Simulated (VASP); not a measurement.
# A single sheet of SnSe2: relaxation and electronic structure, part 2 of 2

Wanted: how a single sheet of SnSe2 relaxes, and what it costs to take an electron out.

VASP 6.6.1; LDA; plane waves and PAW (Se, Sn).

So far. Step 2 (Relaxing the slab): The run ended after 4 ionic steps, 0.015 eV below its first step, once the forces on the free atoms met EDIFFG = -0.03.

### Step 3. Vacuum level and density of states

A static run writes the electrostatic potential without exchange and correlation (LVHAR), which is flat in the vacuum and gives the level to count from. The dipole correction cancels the field that unlike faces would set up across the vacuum.

File INCAR:

```
SYSTEM = SnSe2
PREC = Normal
ENCUT = 300
EDIFF = 1E-06
NELM = 120
ISMEAR = 0
SIGMA = 0.05
LREAL = .FALSE.
ALGO = Fast
GGA = CA
NBANDS = 21
LORBIT = 11
LWAVE = .FALSE.
LCHARG = .TRUE.
IDIPOL = 3
LDIPOL = .TRUE.
DIPOL = 0.5 0.5 0.5
LVHAR = .TRUE.
LVACPOTAV = .TRUE.
LELF = .TRUE.
NEDOS = 1500
```

File POSCAR:

```
SnSe2
1.0
    3.8110000000      0.0000000000      0.0000000000
   -1.9055000000      3.3004228140      0.0000000000
    0.0000000000      0.0000000000     18.0557280000
Se Sn
2 1
Direct
    0.3333333330      0.6666666670      0.5867236520
    0.6666666670      0.3333333330      0.4132763480
    0.0000000000      0.0000000000      0.5000000000
```

File KPOINTS:

```
Automatic mesh
0
Gamma
9 9 1
0 0 0
```

File KPOINTS_OPT:

```
Line mode
14
Line-mode
Reciprocal
  0.00000000   0.00000000   0.00000000 GAMMA
  0.50000000   0.00000000   0.00000000 M

  0.50000000   0.00000000   0.00000000 M
  0.33333333   0.33333333   0.00000000 K

  0.33333333   0.33333333   0.00000000 K
  0.00000000   0.00000000   0.00000000 GAMMA
```

Potentials, in the order of the species: Se and Sn (LDA family, release 64).

Launch:

```sh
$ mpirun -np 2 vasp_std
```

The program printed:

```text
[banner, memory and clock lines left out]
running    2 mpi-ranks, on    1 nodes
 distrk:  each k-point on    2 cores,    1 groups
 distr:  one band on    1 cores,    2 groups

 POSCAR found type information on POSCAR SeSn
 POSCAR found :  2 types and       3 ions
 LDA part: xc-table for (Slater(with rela. corr.)+CA(PZ))
 , standard interpolation
|                                                                             |
|           W    W    AA    RRRRR   N    N  II  N    N   GGGG   !!!           |
|           W    W   A  A   R    R  NN   N  II  NN   N  G    G  !!!           |
|           W    W  A    A  R    R  N N  N  II  N N  N  G       !!!           |
|           W WW W  AAAAAA  RRRRR   N  N N  II  N  N N  G  GGG   !            |
|           WW  WW  A    A  R   R   N   NN  II  N   NN  G    G                |
|           W    W  A    A  R    R  N    N  II  N    N   GGGG   !!!           |
|                                                                             |
|     The number of bands has been changed from the values supplied in        |
|     The orbitals not found in the WAVECAR file will be initialized with     |
|     random numbers, which is usually adequate. For correlated               |
|     calculations, however, you should redo the groundstate calculation.     |
|     I found NBANDS = 21. Now, NBANDS = 22.                                  |
|                                                                             |

 POSCAR, INCAR and KPOINTS ok, starting setup
 FFT: planning ... GRIDC
 FFT: planning ... GRID_SOFT
 FFT: planning ... GRID
 WAVECAR not read
 entering main loop
       N       E                     dE             d eps       ncg     rms          rms(c)
DAV:   1     0.694878925937E+02    0.69488E+02   -0.35880E+03   536   0.337E+02
DAV:   2    -0.601037074011E+01   -0.75498E+02   -0.70039E+02   752   0.900E+01
DAV:   3    -0.138852891352E+02   -0.78749E+01   -0.77390E+01   682   0.310E+01
DAV:   4    -0.140331175668E+02   -0.14783E+00   -0.14776E+00   628   0.505E+00
DAV:   5    -0.140351463820E+02   -0.20288E-02   -0.20288E-02   678   0.581E-01    0.521E+00
RMM:   6    -0.137400378730E+02    0.29511E+00   -0.21086E-01   648   0.136E+00    0.317E+00
RMM:   7    -0.136772038337E+02    0.62834E-01   -0.13807E-01   639   0.119E+00    0.640E-01
RMM:   8    -0.136693520159E+02    0.78518E-02   -0.13355E-02   672   0.457E-01    0.112E-01
RMM:   9    -0.136693868039E+02   -0.34788E-04   -0.13667E-03   644   0.179E-01    0.582E-02
RMM:  10    -0.136694919228E+02   -0.10512E-03   -0.16330E-04   670   0.630E-02    0.256E-02
RMM:  11    -0.136695301064E+02   -0.38184E-04   -0.58657E-05   692   0.341E-02    0.693E-03
RMM:  12    -0.136695620828E+02   -0.31976E-04   -0.12489E-05   730   0.162E-02    0.837E-03
RMM:  13    -0.136696229337E+02   -0.60851E-04   -0.17049E-05   749   0.123E-02    0.132E-02
RMM:  14    -0.136696296167E+02   -0.66829E-05   -0.13312E-06   654   0.489E-03    0.534E-03
RMM:  15    -0.136696436631E+02   -0.14046E-04   -0.96753E-07   646   0.335E-03    0.878E-04
RMM:  16    -0.136696544857E+02   -0.10823E-04   -0.53422E-07   643   0.254E-03    0.465E-03
RMM:  17    -0.136696621243E+02   -0.76387E-05   -0.35590E-07   635   0.180E-03    0.946E-04
RMM:  18    -0.136696635812E+02   -0.14568E-05   -0.25401E-08   549   0.654E-04    0.667E-04
RMM:  19    -0.136696653847E+02   -0.18036E-05   -0.38071E-08   561   0.761E-04    0.241E-04
RMM:  20    -0.136696654953E+02   -0.11060E-06    0.00000E+00   476   0.507E-04
|                                                                             |
|           W    W    AA    RRRRR   N    N  II  N    N   GGGG   !!!           |
|           W    W   A  A   R    R  NN   N  II  NN   N  G    G  !!!           |
|           W    W  A    A  R    R  N N  N  II  N N  N  G       !!!           |
|           W WW W  AAAAAA  RRRRR   N  N N  II  N  N N  G  GGG   !            |
|           WW  WW  A    A  R   R   N   NN  II  N   NN  G    G                |
|           W    W  A    A  R    R  N    N  II  N    N   GGGG   !!!           |
|                                                                             |
|     Did not find any points to average over, which means that no vacuum     |
|     field-free region was found. Please increase the size of  your cell     |
|     in the dimension of the dipole correction to obtain accurate            |
|     workfunction values.                                                    |
|                                                                             |

   1 F= -.13669665E+02 E0= -.13669665E+02  d E =-.939786E-12
 Start KPOINTS_OPT (optional k-point list driver)
k-point batch [1-12\42]
       N       E                     dE             ncg
DAV:   1    -0.452291536509E+03   -0.20325E+04      528
DAV:   2    -0.138769497907E+04   -0.93540E+03      742
DAV:   3    -0.149285312982E+04   -0.10516E+03      662
DAV:   4    -0.149466833401E+04   -0.18152E+01      630
DAV:   5    -0.149469633194E+04   -0.27998E-01      686
DAV:   6    -0.149469709148E+04   -0.75954E-03      672
DAV:   7    -0.149469712140E+04   -0.29917E-04      702
DAV:   8    -0.149469712289E+04   -0.14912E-05      558
DAV:   9    -0.149469712297E+04   -0.75213E-07      470
[...]
k-point batch [37-42\42]
       N       E                     dE             ncg
DAV:   1     0.162615482350E+04   -0.52050E+03      264
DAV:   2     0.115683111841E+04   -0.46932E+03      358
DAV:   3     0.109894005432E+04   -0.57891E+02      336
DAV:   4     0.109796289606E+04   -0.97716E+00      300
DAV:   5     0.109794706841E+04   -0.15828E-01      332
DAV:   6     0.109794658653E+04   -0.48189E-03      312
DAV:   7     0.109794656585E+04   -0.20672E-04      354
DAV:   8     0.109794656475E+04   -0.11074E-05      304
DAV:   9     0.109794656471E+04   -0.40605E-07      198
```

Wall time 10 s (2 MPI ranks of Intel Xeon 6975P-C (Granite Rapids), shared host); peak memory 0.27 GiB.

OUTCAR, selected parts (step 3):

```text
The static configuration has the point symmetry D_3d.

 Found     12 irreducible k-points:

   k-points           NKPTS =     12   k-points in BZ     NKDIM =     12   number of bands    NBANDS=     22

   NELECT =      16.0000    total number of electrons

 E-fermi :  -2.8427

 k-point     1 :       0.0000    0.0000    0.0000
  band No.  band energies     occupation
    ...
      4      -4.1865      2.00000
      5      -3.5918      2.00000
      6      -3.5918      2.00000
      7      -3.1643      2.00000
      8      -3.1643      2.00000
      9      -1.5201      0.00000
     10      -0.1249      0.00000
     11       1.4822      0.00000
     12       1.4823      0.00000
     13       2.6783      0.00000
    ...

 k-point     2 :       0.1111   -0.0000    0.0000
  band No.  band energies     occupation
    ...
      4      -4.6251      2.00000
      5      -4.1225      2.00000
      6      -3.9806      2.00000
      7      -3.8006      2.00000
      8      -3.0746      2.00000
      9      -0.9190      0.00000
     10       0.5271      0.00000
     11       1.3623      0.00000
     12       1.7778      0.00000
     13       2.8999      0.00000
    ...

  Total       -0.6798206     -0.6798206      0.0143889      0.0000000      0.0000000      0.0000000
  in kB       -4.7960240     -4.7960240      0.1015115      0.0000000      0.0000000      0.0000000
  external PRESSURE =      -3.1635122 kB  Pullay stress =       0.0000000 kB

 POSITION                                       TOTAL-FORCE (eV/Angst)
 -----------------------------------------------------------------------------------
     -0.00000      2.20028     10.59372        -0.000000      0.000000      0.006273
      1.90550      1.10014      7.46201         0.000000      0.000000     -0.006273
      0.00000      0.00000      9.02786         0.000000      0.000000      0.000000
 -----------------------------------------------------------------------------------
    total drift:                               -0.000000      0.000000     -0.000000

  FREE ENERGIE OF THE ION-ELECTRON SYSTEM (eV)
  ---------------------------------------------------
  free  energy   TOTEN  =       -13.6696654953 eV

  energy  without entropy=      -13.6696654953  energy(sigma->0) =      -13.66966550

 vacuum level on the upper side and lower side of the slab         3.168         3.168

[... 8 parts as in an earlier step ...]

[... 6 further parts left out ...]
```

Numbers from this step:

```yaml
electronic_cycles: 20
fermi_energy: -2.843 eV
least_gap_on_mesh_and_path: 0.7455 eV
least_direct_gap_on_mesh_and_path: 1.084 eV
vacuum_levels: 3.168, 3.168 eV
ionisation_potentials_of_the_upper_and_lower_face: 6.241, 6.241 eV
electron_affinities_of_the_upper_and_lower_face: 5.496, 5.496 eV
```

Electronic bands along the path, in eV, zero at the valence-band top; v1 is the highest filled band, c1 the lowest empty one:

| point | v4 | v3 | v2 | v1 | c1 | c2 | c3 | c4 |
| --- | --- | --- | --- | --- | --- | --- | --- | --- |
| Γ | -0.52 | -0.52 | -0.09 | -0.09 | 1.55 | 2.95 | 4.56 | 4.56 |
| 0.46 of the way | -1.82 | -1.56 | -0.85 | -0.07 | 1.97 | 3.98 | 5.43 | 5.46 |
| M | -2.33 | -2.33 | -0.71 | -0.34 | 0.75 | 4.00 | 5.43 | 5.59 |
| 0.46 of the way | -3.12 | -2.55 | -0.86 | -0.67 | 1.51 | 5.03 | 5.32 | 5.67 |
| K | -3.77 | -3.37 | -0.84 | -0.84 | 1.88 | 5.31 | 5.31 | 6.67 |
| 0.46 of the way | -2.98 | -1.64 | -1.07 | -0.45 | 2.19 | 4.67 | 5.25 | 5.67 |
| Γ | -0.52 | -0.52 | -0.09 | -0.09 | 1.55 | 2.95 | 4.56 | 4.56 |

Of the projections kept (Se, Sn), the largest for each band there; the rest of the weight can lie on other orbitals:

| point | v4 | v3 | v2 | v1 | c1 | c2 | c3 | c4 |
| --- | --- | --- | --- | --- | --- | --- | --- | --- |
| Γ | Se 0.73 | Se 0.73 | Se 0.87 | Se 0.87 | Se 0.56 | Sn 0.69 | Sn 0.76 | Sn 0.76 |
| M | Se 0.58 | Se 0.67 | Se 0.88 | Se 0.89 | Se 0.51 | Sn 0.55 | Sn 0.58 | Sn 0.59 |
| K | Se 0.59 | Se 0.55 | Se 0.89 | Se 0.89 | Se 0.60 | Sn 0.52 | Sn 0.52 | Sn 0.63 |
| Γ | Se 0.73 | Se 0.73 | Se 0.87 | Se 0.87 | Se 0.56 | Sn 0.69 | Sn 0.76 | Sn 0.76 |

The density of states has structure finer than the step of the table below, so its rows give means over 0.5 eV, whole bins alone (the curve runs from -12.0 to 8.69 eV). Peaks (eV: height): total -11.68: 9.08, -0.46: 8.31, 7.05: 6.87, 8.24: 7.47; Se s -11.68: 6.54; Se p -2.32: 2.46, -0.83: 3.47, -0.68: 3.30, -0.46: 4.57; Se d 5.42: 0.324, 6.23: 0.331, 6.90: 0.286, 8.24: 0.373; Sn s -7.15: 2.24, -6.85: 1.44, -6.26: 1.29, 2.00: 0.928.

Means over bins of 0.074 eV. The density of states by energy, zero at the valence-band top; means over each step; values in states/eV/cell:

| energy (eV) | total | Se s | Se p | Se d | Sn s | Sn p | Sn d |
| --- | --- | --- | --- | --- | --- | --- | --- |
| -11.5 | 2.19 | 1.58 | 0.00782 | 4.2e-4 | 0.0284 | 0.0523 | 0.0363 |
| -11.0 | 0 | 0 | 0 | 0 | 0 | 0 | 0 |
| -10.5 | 0 | 0 | 0 | 0 | 0 | 0 | 0 |
| -10.0 | 0 | 0 | 0 | 0 | 0 | 0 | 0 |
| -9.5 | 0 | 0 | 0 | 0 | 0 | 0 | 0 |
| -9.0 | 0 | 0 | 0 | 0 | 0 | 0 | 0 |
| -8.5 | 0 | 0 | 0 | 0 | 0 | 0 | 0 |
| -8.0 | 0 | 0 | 0 | 0 | 0 | 0 | 0 |
| -7.5 | 0.200 | 0.00467 | 0.0253 | 0.00173 | 0.125 | 8.3e-5 | 5.1e-4 |
| -7.0 | 1.82 | 0.115 | 0.232 | 0.0137 | 1.05 | 0.00410 | 0.00766 |
| -6.5 | 0.711 | 0.0958 | 0.0882 | 0.00442 | 0.372 | 0.00333 | 0.00205 |
| -6.0 | 0.922 | 0.172 | 0.116 | 0.00380 | 0.431 | 0.00168 | 0.00253 |
| -5.5 | 0.370 | 0.0776 | 0.0519 | 5.3e-4 | 0.147 | 1.7e-5 | 0.00215 |
| -5.0 | 0 | 0 | 0 | 0 | 0 | 0 | 0 |
| -4.5 | 0.628 | 0.0145 | 0.186 | 0.00237 | 6.7e-5 | 0.167 | 0.00113 |
| -4.0 | 1.86 | 0.0356 | 0.575 | 0.00860 | 1.6e-4 | 0.466 | 0.0183 |
| -3.5 | 1.53 | 0.0319 | 0.496 | 0.00894 | 0.00420 | 0.364 | 0.0236 |
| -3.0 | 1.54 | 0.0236 | 0.536 | 0.0102 | 0.00793 | 0.375 | 0.0187 |
| -2.5 | 2.74 | 0.0475 | 1.02 | 0.0142 | 0.0105 | 0.603 | 0.0293 |
| -2.0 | 1.43 | 0.0164 | 0.564 | 0.00874 | 0.00448 | 0.305 | 0.0234 |
| -1.5 | 1.46 | 0.0110 | 0.628 | 0.00849 | 0.00965 | 0.248 | 0.0327 |
| -1.0 | 3.61 | 0.0163 | 1.79 | 0.00755 | 0.0120 | 0.206 | 0.132 |
| -0.5 | 4.36 | 0.0124 | 2.36 | 0.00687 | 0.00836 | 0.0793 | 0.233 |
| 0.0 | 0.936 | 0 | 0.556 | 0.00147 | 0 | 0.00431 | 0.0635 |
| 0.5 | 0.0537 | 5.1e-4 | 0.0147 | 0.00110 | 0.0138 | 3.5e-4 | 0.00182 |
| 1.0 | 0.510 | 0.00454 | 0.151 | 0.00985 | 0.127 | 0.00822 | 0.0148 |
| 1.5 | 1.01 | 0.0123 | 0.330 | 0.0169 | 0.241 | 0.0259 | 0.0221 |
| 2.0 | 2.14 | 0.0236 | 0.823 | 0.0275 | 0.505 | 0.0444 | 0.0320 |
| 2.5 | 0.307 | 0.00584 | 0.128 | 0.00264 | 0.0744 | 0.00502 | 0.00431 |
| 3.0 | 0.0495 | 0.00658 | 4.6e-4 | 0.00159 | 0 | 0.0190 | 0 |
| 3.5 | 0.296 | 0.0286 | 0.0216 | 0.01000 | 0 | 0.111 | 0.00121 |
| 4.0 | 0.990 | 0.0778 | 0.108 | 0.0376 | 0.00911 | 0.288 | 0.00441 |
| 4.5 | 2.61 | 0.150 | 0.367 | 0.0993 | 0.0118 | 0.825 | 0.0133 |
| 5.0 | 1.70 | 0.0336 | 0.228 | 0.0910 | 0.00137 | 0.621 | 0.00931 |
| 5.5 | 5.01 | 0.0854 | 0.782 | 0.277 | 0.00394 | 1.50 | 0.104 |
| 6.0 | 3.23 | 0.0196 | 0.363 | 0.167 | 0.00345 | 0.600 | 0.169 |
| 6.5 | 2.01 | 0.00861 | 0.188 | 0.121 | 0.00596 | 0.249 | 0.172 |
| 7.0 | 2.73 | 0.00686 | 0.164 | 0.147 | 0.00744 | 0.0824 | 0.238 |
| 7.5 | 2.76 | 0.0115 | 0.151 | 0.0917 | 0.00422 | 0.0662 | 0.142 |
| 8.0 | 2.53 | 0.00912 | 0.148 | 0.121 | 0.00410 | 0.0440 | 0.183 |

Zero at the Fermi level. Table of planar average of the electrostatic potential by height:

height (Å), planar average of the electrostatic potential (eV) and a bar from the least value:
```
        0       6.01 ##############################
        1       6.01 ##############################
        2       6.01 ##############################
        3       6.01 ##############################
        4       6.01 ##############################
        5       5.98 ##############################
        6       5.46 #############################
        7      -3.55 #########
        8      -6.03 ####
        9      -7.90 
       10      -5.79 #####
       11      -4.25 ########
       12       5.36 #############################
       13       5.98 ##############################
       14       6.01 ##############################
       15       6.01 ##############################
       16       6.01 ##############################
       17       6.01 ##############################
```

Density of states in the PAW spheres, an atom over height of the layer and energy from the Fermi level.

Ten even steps from '0' (0.00 states/eV) to '9' (1.38 states/eV), each cell a mean:
```
000
000
303
929
727
212
222
343
343
232
121
121
232
111
000
000
020
020
131
040
161
000
```
Columns: height of the layer (Å) from 7.5 to 10.6; rows upwards: energy from the Fermi level (eV) from -7.9 to 0.5.

Valence density in the ca plane at fractional y = 0.000, with atoms of Sn within 0.2 Å of it. It is the smooth field of the valence electrons, not physical close to the nuclei.

Values in e/Å³, 5 rows by 16 columns, each cell a mean:
```
0.00 0.00 0.00 0.00 0.00 0.01 0.08 0.17 0.15 0.11 0.02 0.00 0.00 0.00 0.00 0.00
0.00 0.00 0.00 0.00 0.00 0.03 0.19 0.22 0.21 0.21 0.05 0.00 0.00 0.00 0.00 0.00
0.00 0.00 0.00 0.00 0.00 0.05 0.28 0.20 0.17 0.30 0.08 0.00 0.00 0.00 0.00 0.00
0.00 0.00 0.00 0.00 0.00 0.03 0.15 0.23 0.22 0.18 0.04 0.00 0.00 0.00 0.00 0.00
0.00 0.00 0.00 0.00 0.00 0.01 0.07 0.14 0.10 0.10 0.01 0.00 0.00 0.00 0.00 0.00
```
Columns run along c (18.1 Å), rows up along a (3.8 Å). Atoms in or near the plane, at fractional coordinates: Sn at (0.50, 0.00).

Electrostatic potential energy in the ca plane at fractional y = 0.000, with atoms of Sn within 0.2 Å of it. With pseudopotentials it is smooth inside the atoms' cores, unlike the true potential.

Ten even steps from '0' (-30 eV) to '9' (3 eV), each cell a mean:
```
99999999999999999985000027999999999999999999
99999999999999999987300158999999999999999999
99999999999999999888755688899999999999999999
99999999999999999878888887789999999999999999
99999999999999999878888887789999999999999999
99999999999999999888877888889999999999999999
99999999999999999988532478999999999999999999
99999999999999999986100048999999999999999999
99999999999999999984000027999999999999999999
```
Columns run along c (18.1 Å; values clipped at the 3rd and 97th percentile), rows up along a (3.8 Å). Atoms in or near the plane, at fractional coordinates: Sn at (0.50, 0.00).

ELF in the ca plane at fractional y = 0.000, with atoms of Sn within 0.2 Å of it. It is the smooth field of the valence electrons, not physical close to the nuclei.

Values, 5 rows by 16 columns, each cell a mean:
```
0.00 0.00 0.00 0.00 0.00 0.03 0.19 0.68 0.73 0.28 0.05 0.01 0.00 0.00 0.00 0.00
0.00 0.00 0.00 0.00 0.08 0.30 0.60 0.54 0.50 0.62 0.38 0.05 0.02 0.00 0.00 0.00
0.00 0.00 0.00 0.01 0.09 0.46 0.74 0.45 0.34 0.73 0.56 0.09 0.03 0.00 0.00 0.00
0.00 0.00 0.00 0.00 0.01 0.19 0.47 0.60 0.60 0.50 0.26 0.09 0.00 0.00 0.00 0.00
0.00 0.00 0.00 0.00 0.00 0.02 0.14 0.69 0.74 0.24 0.02 0.00 0.00 0.00 0.00 0.00
```
Columns run along c (18.1 Å), rows up along a (3.8 Å). Atoms in or near the plane, at fractional coordinates: Sn at (0.50, 0.00).

The map of layer states is cut here 0.5 eV above the Fermi level, so it leaves out the states above that.

The vacuum level lies 6.24 eV above the highest filled level at the upper face; both faces agree, as the slab has next to no dipole.

The program found no field-free point at its default tolerance, but its printed level agrees with the flat part of the planar average.

### Step 4. Putting the energies together

This step: slab, LDA; plane waves and PAW (VASP 6.6.1).

This step runs nothing: it gathers the runs above.

Numbers from this step:

| Quantity | Value |
| --- | --- |
| ionisation potential at the upper face | 6.241 eV |

### Step 5. What came out

```
ionisation potential of the clean slab : 6.24 eV
```

The ionisation potential is 6.24 eV at both faces. The atom that ends on top (Se) moved outwards by 0.04 Å, counted from the mean of all atoms. Semilocal band edges put the ionisation potential too low and the gap too small. The cell in the plane was kept as given and was not relaxed here. The slab has a gap, so the level below the vacuum is counted from the highest filled level.

[Lines on the potential files, build, host, timing and source positions are cut from VASP's logs without a mark.]

[Logs are printed without paths, hosts, clocks, repeated set-up lines and the standing remarks that a program may print on its own settings, such as how far it seeks lower states.]

[Hosts, paths, dates, database ids (printed as entryN), source tags and the programs' standing remarks are cut or masked in the printed files.]

[Runs that stopped without an error message from VASP are left out.]

[In band tables of VASP the shares of atoms and orbitals are scaled to a sum of 1 inside the atoms' spheres.]
